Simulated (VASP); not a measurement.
A run of VASP 6.6.1:

INCAR

```
SYSTEM = Cu3Rh
PREC = Accurate
ENCUT = 520
EDIFF = 1E-7
ISMEAR = 0
SIGMA = 0.01
LREAL = .False.
LASPH = .True.
NELM = 100
ALGO = Fast
ISIF = 2
LWAVE = .False.
LCHARG = .False.
GGA = PE
NBANDS = 32
```

Contents of KPOINTS:

```
Automatic mesh
0
Gamma
  10 10 10
  0 0 0
```

Contents of POSCAR:

```
Cu3Rh
1.0
    0.0000000000      3.0854600265      3.0854600265
    3.0854600265      0.0000000000      3.0854600265
    3.0854600265      3.0854600265      0.0000000000
Cu Rh
3 1
Direct
    0.2500000000      0.2500000000      0.2500000000
    0.7500000000      0.7500000000      0.7500000000
    0.5000000000      0.5000000000      0.5000000000
    0.0000000000      0.0000000000      0.0000000000
```

Potentials or basis: VASP PAW PBE potentials, release 64 (Cu, Rh_pv).

The run is started by

```sh
$ cat potpaw_PBE.64/Cu/POTCAR potpaw_PBE.64/Rh_pv/POTCAR > POTCAR
$ mpirun -np 1 vasp_std > vasp.out
```

Hardware: 1 thread of AMD EPYC 9R14 (Zen 4), with other jobs on the host.

Estimate the wall time of this run.

Run time: 99 s on 1 thread of AMD EPYC 9R14 (Zen 4), with other jobs on the host, peak memory 0.2 GiB. Counts: scf iterations 20, k points 47.
